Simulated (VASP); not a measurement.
# IrAu (P4/nmm) in VASP: single point with PBE

Aim: the single point of IrAu with PBE.

Program: VASP 6.6.1. These are calculated values, not measurements. Logs are shortened: lines on timing, memory, paths and dates and some standing lists are left out, and cuts for length are marked.

## 1. The cell of the first run

It takes space group P4/nmm (No. 129, tetragonal). Conventional cell: a = 3.359 Å, b = 3.359 Å, c = 6.094 Å, α = 90.00°, β = 90.00°, γ = 90.00°. Ir (site symmetry 4mm) has 5 Au at 2.74 to 2.93 Å and 4 Ir at 2.99 Å as nearest neighbours. Au (site symmetry 4mm) has 5 Ir at 2.74 to 2.93 Å and 4 Au at 2.85 Å as nearest neighbours.

The cell comes from a database or a generator and needn't be the stable form of this composition.

## 2. Single point, PBE (Hf replaced by Ir, lengths x 0.934, strained and moved within the space group)

File INCAR:

```
PREC = Accurate ; ENCUT = 520
EDIFF = 1E-6 ; ISMEAR = 0
SIGMA = 0.1 ; LREAL = False
LASPH = True ; NELM = 100
ALGO = Normal ; ISIF = 2
LWAVE = False ; LCHARG = False
GGA = PE ; NBANDS = 28
```

File KPOINTS:

```
regular mesh
0
Gamma
  12 12 8
```

File POSCAR:

```
IrAu
1.0
    3.3587612227      0.0000000000      0.0000000000
    0.0000000000      3.3587612227      0.0000000000
    0.0000000000      0.0000000000      6.0935597309
Ir Au
2 2
Direct
    0.0000000000      0.5000000000      0.8515796800
    0.5000000000      0.0000000000      0.1484203200
    0.0000000000      0.5000000000      0.3714335900
    0.5000000000      0.0000000000      0.6285664100
```

Potentials or basis: VASP PAW PBE potentials, release 64 (Ir, Au).

Run with:

```
> cat potpaw_PBE.64/Ir/POTCAR potpaw_PBE.64/Au/POTCAR > POTCAR
> mpirun -np 1 vasp_std > vasp.out
```

OUTCAR:

```text
PREC = Accurate
   ENCUT = 520
   EDIFF = 1E-6
   ISMEAR = 0
   LREAL = False
   LASPH = True
   NELM = 100
   ISIF = 2
   GGA = PE

 ion  position               nearest neighbor table
   1  0.000  0.500  0.852-   4 2.74   4 2.74   4 2.74   4 2.74   3 2.93   2 2.99   2 2.99   2 2.99
                             2 2.99   3 3.17
   2  0.500  0.000  0.148-   3 2.74   3 2.74   3 2.74   3 2.74   4 2.93   1 2.99   1 2.99   1 2.99
                             1 2.99   4 3.17
   3  0.000  0.500  0.371-   2 2.74   2 2.74   2 2.74   2 2.74   4 2.85   4 2.85   4 2.85   4 2.85
                             1 2.93   1 3.17
   4  0.500  0.000  0.629-   1 2.74   1 2.74   1 2.74   1 2.74   3 2.85   3 2.85   3 2.85   3 2.85
                             2 2.93   2 3.17

  LATTYP: Found a simple tetragonal cell.
 ALAT       =     3.3587612227
 C/A-ratio  =     1.8142283202

  Lattice vectors:

 A1 = (   3.3587612227,   0.0000000000,   0.0000000000)
 A2 = (   0.0000000000,   3.3587612227,   0.0000000000)
 A3 = (   0.0000000000,   0.0000000000,   6.0935597309)

Analysis of symmetry for initial positions (statically):
=====================================================================
 Subroutine PRICEL returns:
 Original cell was already a primitive cell.

 Routine SETGRP: Setting up the symmetry group for a
 simple tetragonal supercell.

 Subroutine GETGRP returns: Found 16 space group operations
 (whereof  8 operations were pure point group operations)
 out of a pool of 16 trial point group operations.

The static configuration has the point symmetry D_2d.
 The point group associated with its full space group is D_4h.

Analysis of symmetry for dynamics (positions and initial velocities):
=====================================================================
 Subroutine PRICEL returns:
 Original cell was already a primitive cell.

 Routine SETGRP: Setting up the symmetry group for a
 simple tetragonal supercell.

 Subroutine GETGRP returns: Found 16 space group operations
 (whereof  8 operations were pure point group operations)
 out of a pool of 16 trial point group operations.

The dynamic configuration has the point symmetry D_2d.
 The point group associated with its full space group is D_4h.

 Subroutine INISYM returns: Found 16 space group operations
 (whereof  8 operations are pure point group operations),
 and found     1 'primitive' translations

----------------------------------------------------------------------------------------

                                     Primitive cell

  volume of cell :      68.7431

  direct lattice vectors                    reciprocal lattice vectors
     3.358761223  0.000000000  0.000000000     0.297728815  0.000000000  0.000000000
     0.000000000  3.358761223  0.000000000     0.000000000  0.297728815  0.000000000
     0.000000000  0.000000000  6.093559731     0.000000000  0.000000000  0.164107688

  length of vectors
     3.358761223  3.358761223  6.093559731     0.297728815  0.297728815  0.164107688

  position of ions in fractional coordinates (direct lattice)
     0.000000000  0.500000000  0.851579680
     0.500000000  0.000000000  0.148420320
     0.000000000  0.500000000  0.371433590
     0.500000000  0.000000000  0.628566410

  ion indices of the primitive-cell ions
   primitive index   ion index
                 1           1
                 2           2
                 3           3
                 4           4

----------------------------------------------------------------------------------------

 KPOINTS: regular mesh

Automatic generation of k-mesh.
 Grid dimensions read from file:
 generate k-points for:   12   12    8

 Generating k-lattice:

  Cartesian coordinates                     Fractional coordinates (reciprocal lattice)
     0.024810735  0.000000000  0.000000000     0.083333333  0.000000000  0.000000000
     0.000000000  0.024810735  0.000000000     0.000000000  0.083333333  0.000000000
     0.000000000  0.000000000  0.020513461     0.000000000  0.000000000  0.125000000

  Length of vectors
     0.024810735  0.024810735  0.020513461

  Shift w.r.t. Gamma in fractional coordinates (k-lattice)
     0.000000000  0.000000000  0.000000000

 Subroutine IBZKPT returns following result:
 ===========================================

 Found    140 irreducible k-points:

 Following reciprocal coordinates:
            Coordinates               Weight
  0.000000  0.000000  0.000000      1.000000
  0.083333  0.000000  0.000000      4.000000
  0.166667  0.000000  0.000000      4.000000
  0.250000  0.000000  0.000000      4.000000
  0.333333  0.000000  0.000000      4.000000
  0.416667  0.000000  0.000000      4.000000
[... 16 lines left out ...]
  0.333333  0.333333  0.000000      4.000000
  0.416667  0.333333  0.000000      8.000000
 [... further k-points ...]
   k-points           NKPTS =    140   k-points in BZ     NKDIM =    140   number of bands    NBANDS=     28
   number of dos      NEDOS =    301   number of ions     NIONS =      4
   total plane-waves  NPLWV =  37632
   dimension x,y,z NGX =    28 NGY =   28 NGZ =   48
   dimension x,y,z NGXF=    56 NGYF=   56 NGZF=   96
   ions per type =               2   2
   NGX,Y,Z   is equivalent  to a cutoff of  13.86, 13.86, 13.10 a.u.
   NGXF,Y,Z  is equivalent  to a cutoff of  27.72, 27.72, 26.19 a.u.
 SYSTEM =  unknown system
   PREC   = accura    normal or accurate (medium, high low for compatibility)
   ISTART =      0    job   : 0-new  1-cont  2-samecut
   ICHARG =      2    charge: 1-file 2-atom 10-const
   ISPIN  =      1    spin polarized calculation?
   LNONCOLLINEAR =      F non collinear calculations
   LSORBIT =      F    spin-orbit coupling
   LASPH  =      T    aspherical Exc in radial PAW
   ENCUT  =  520.0 eV  38.22 Ry    6.18 a.u.   6.25  6.25 11.33*2*pi/ulx,y,z
   NELM   =    100;   NELMIN=  2; NELMDL= -5     # of ELM steps
   EDIFF  = 0.1E-05   stopping-criterion for ELM
   LREAL  =      F    real-space projection
   EDIFFG = 0.1E-04   stopping-criterion for IOM
   NSW    =      0    number of steps for IOM
   IBRION =     -1    ionic relax: 0-MD 1-quasi-New 2-CG
   NFREE  =      0    steps in history (QN), initial steepest desc. (CG)
   ISIF   =      2    stress and relaxation
   ISYM   =      2    0-nonsym 1-usesym 2-fastsym
   POTIM  = 0.5000    time-step for ionic-motion
   TEBEG  =    0.0;   TEEND  =   0.0 temperature during run
   PSTRESS=    0.0 pullay stress
   NELECT =      40.0000    total number of electrons
   NUPDOWN=      -1.0000    fix difference up-down
   EMIN   =  10.00;   EMAX   =-10.00  energy-range for DOS
   EFERMI =   0.00;   METHOD = LEGACY
   ISMEAR =     0;   SIGMA  =   0.10  broadening in eV -4-tet -1-fermi 0-gaus
   EFERMI_NEDOS =   21; number of points for ismear=-14 and -15
   IALGO  =     38    algorithm
   IMIX   =      4    mixing-type and parameters
     AMIX     =   0.40;   BMIX     =  1.00
     AMIX_MAG =   1.60;   BMIX_MAG =  1.00
  volume/ion in A,a.u.               =      17.19       115.98
  Fermi-wavevector in a.u.,A,eV,Ry     =   1.366737  2.582759 25.415287  1.867971
  Thomas-Fermi vector in A             =   2.492852
   LORBIT       =      0    0 simple, 1 ext, 2 COOP (PROOUT), +10 PAW based schemes
   GGA     = PE    functional components
   LHFCALC =     F    Hartree Fock is set to
   AEXX    =    0.0000 exact exchange contribution
   IVDW    =     0    specifies the selected vdW correction
   LEPSILON=     F    determine dielectric tensor
   LRPA    =     F    only Hartree local field effects (RPA)
 non-spin polarized calculation
 Gauss-broadening in eV      SIGMA  =   0.10
  energy-cutoff  :      520.00
  volume of cell :       68.74
 maximum number of plane-waves:      1886
 NGX is ok and might be reduce to    28
   NGX = 13   NGY = 13   NGZ = 23

 number of electron      40.0000007 magnetization

 Free energy of the ion-electron system (eV)
  ---------------------------------------------------
  ext. energy  EPLUGINS =         0.00000000
  ---------------------------------------------------
  free energy    TOTEN  =       -21.38395953 eV

  energy without entropy =      -21.36182351  energy(sigma->0) =      -21.37289152

 E-fermi :   8.0891     XC(G=0): -12.7468

 val. band max:        8.0855281082   @ k =   0.5000   0.5000   0.0000
 cond. band min:       8.0997570087   @ k =   0.5000   0.3333   0.0000
 fundamental gap:      0.0142289005
 Fermi energy:         8.0890536753

 k-point     1 :       0.0000    0.0000    0.0000
  band No.  band energies     occupation
      1      -1.2232      2.00000
      2       1.6751      2.00000
      3       1.7010      2.00000
      4       2.8139      2.00000
      5       3.0775      2.00000
      6       3.1842      2.00000
[... 20 lines left out ...]
     27      18.4697      0.00000
     28      20.5646      0.00000

 k-point     2 :       0.0833    0.0000    0.0000
  band No.  band energies     occupation
      1      -1.1020      2.00000
      2       1.7133      2.00000
      3       1.7611      2.00000
      4       2.7079      2.00000
      5       2.9011      2.00000
      6       3.1463      2.00000
[... 20 lines left out ...]
     27      18.9986      0.00000
     28      20.0151      0.00000

 k-point     3 :       0.1667    0.0000    0.0000
  band No.  band energies     occupation
      1      -0.7459      2.00000
      2       1.7441      2.00000
      3       1.9721      2.00000
      4       2.4956      2.00000
      5       2.5493      2.00000
      6       3.0278      2.00000
[... 20 lines left out ...]
     27      18.2728      0.00000
     28      18.4546      0.00000

 k-point     4 :       0.2500    0.0000    0.0000
  band No.  band energies     occupation
      1      -0.1803      2.00000
      2       1.6867      2.00000
      3       2.1077      2.00000
      4       2.2499      2.00000
      5       2.5653      2.00000
      6       2.8413      2.00000
[... 578 lines left out ...]
     27      15.8780      0.00000
     28      15.8780      0.00000

 k-point    23 :       0.3333    0.3333    0.0000
  band No.  band energies     occupation
      1       1.1719      2.00000
      2       1.9392      2.00000
      3       2.1679      2.00000
      4       2.4757      2.00000
      5       2.7121      2.00000
      6       3.2498      2.00000
[... 20 lines left out ...]
     27      14.5708      0.00000
     28      16.9723      0.00000

 k-point    24 :       0.4167    0.3333    0.0000
  band No.  band energies     occupation
      1       1.3307      2.00000
      2       1.7133      2.00000
      3       2.3027      2.00000
      4       2.5637      2.00000
      5       2.7580      2.00000
      6       3.1725      2.00000
[... 20 lines left out ...]
     27      14.1075      0.00000
     28      15.5568      0.00000

 [... further k-points ...]
[... 5 lines left out ...]
  --------------------------------------------------------------------------------------
  -------------------------------------------------------------------------------------
  Total       -2.8806508     -2.8806508     -4.7403268      0.0000000      0.0000000      0.0000000
  in kB      -67.1385348    -67.1385348   -110.4814913      0.0000000      0.0000000      0.0000000
  external PRESSURE =     -81.5861869 kB  Pullay stress =       0.0000000 kB

 VOLUME and BASIS-vectors are now :
 -----------------------------------------------------------------------------
  energy-cutoff  :      520.00
  volume of cell :       68.74
      direct lattice vectors                 reciprocal lattice vectors
     3.358761223  0.000000000  0.000000000     0.297728815  0.000000000  0.000000000
     0.000000000  3.358761223  0.000000000     0.000000000  0.297728815  0.000000000
     0.000000000  0.000000000  6.093559731     0.000000000  0.000000000  0.164107688

 POSITION                                       TOTAL-FORCE (eV/Angst)
 -----------------------------------------------------------------------------------
      0.00000      1.67938      5.18915        -0.000000      0.000000      2.616453
      1.67938      0.00000      0.90441         0.000000      0.000000     -2.616453
      0.00000      1.67938      2.26335        -0.000000      0.000000     -0.143053
      1.67938      0.00000      3.83021         0.000000      0.000000      0.143053
 -----------------------------------------------------------------------------------
    total drift:                                0.000000      0.000000      0.000000

  FREE ENERGIE OF THE ION-ELECTRON SYSTEM (eV)
  ---------------------------------------------------
  free  energy   TOTEN  =       -21.3839595268 eV

  energy  without entropy=      -21.3618235109  energy(sigma->0) =      -21.37289152
```

Run time: 1.7 min. Hardware: 1 thread of Intel Xeon Platinum 8559C (Emerald Rapids), shared host; peak memory 0.36 GiB.

Results:

```yaml
Free_energy: -21.3840 eV
Pressure: -8.2 GPa
Largest_force: 2.616 eV/Å
Band_gap_on_the_k_mesh: none (metal or under the smearing width)
```

Forces on the atoms (eV/Å):
```
Ir   0.000  0.000  2.616
Ir   0.000  0.000 -2.616
Au   0.000  0.000 -0.143
Au   0.000  0.000  0.143
```

Levels at points of the mesh, in eV from the Fermi level:
| k point | band 16 | band 17 | band 18 | band 19 | band 20 | band 21 | band 22 | band 23 | band 24 | band 25 |
| --- | --- | --- | --- | --- | --- | --- | --- | --- | --- | --- |
| (0.00, 0.00, 0.00) | -2.14 | -0.97 | -0.85 | 0.16 | 0.16 | 0.41 | 0.49 | 0.88 | 6.05 | 6.05 |
| (0.50, 0.00, 0.00) | -1.42 | -0.72 | -0.72 | 0.19 | 0.19 | 0.33 | 0.33 | 0.60 | 0.60 | 5.46 |
| (0.50, 0.50, 0.00) | -0.33 | -0.28 | -0.28 | 0.00 | 0.00 | 0.24 | 0.24 | 3.85 | 3.85 | 4.81 |
| (0.00, 0.00, 0.50) | -1.70 | -1.20 | -0.88 | -0.88 | -0.58 | -0.37 | 0.23 | 3.74 | 4.91 | 8.85 |
| (0.50, 0.00, 0.50) | -1.27 | -0.94 | -0.94 | -0.53 | -0.53 | 0.38 | 0.38 | 0.71 | 0.71 | 9.14 |
| (0.50, 0.50, 0.50) | -2.62 | -0.74 | -0.74 | 0.00 | 0.00 | 3.59 | 3.59 | 3.70 | 3.70 | 4.20 |

Caveat: forces of over 1 eV/Å show positions far from the minimum, so gaps and moduli don't describe the material at rest.
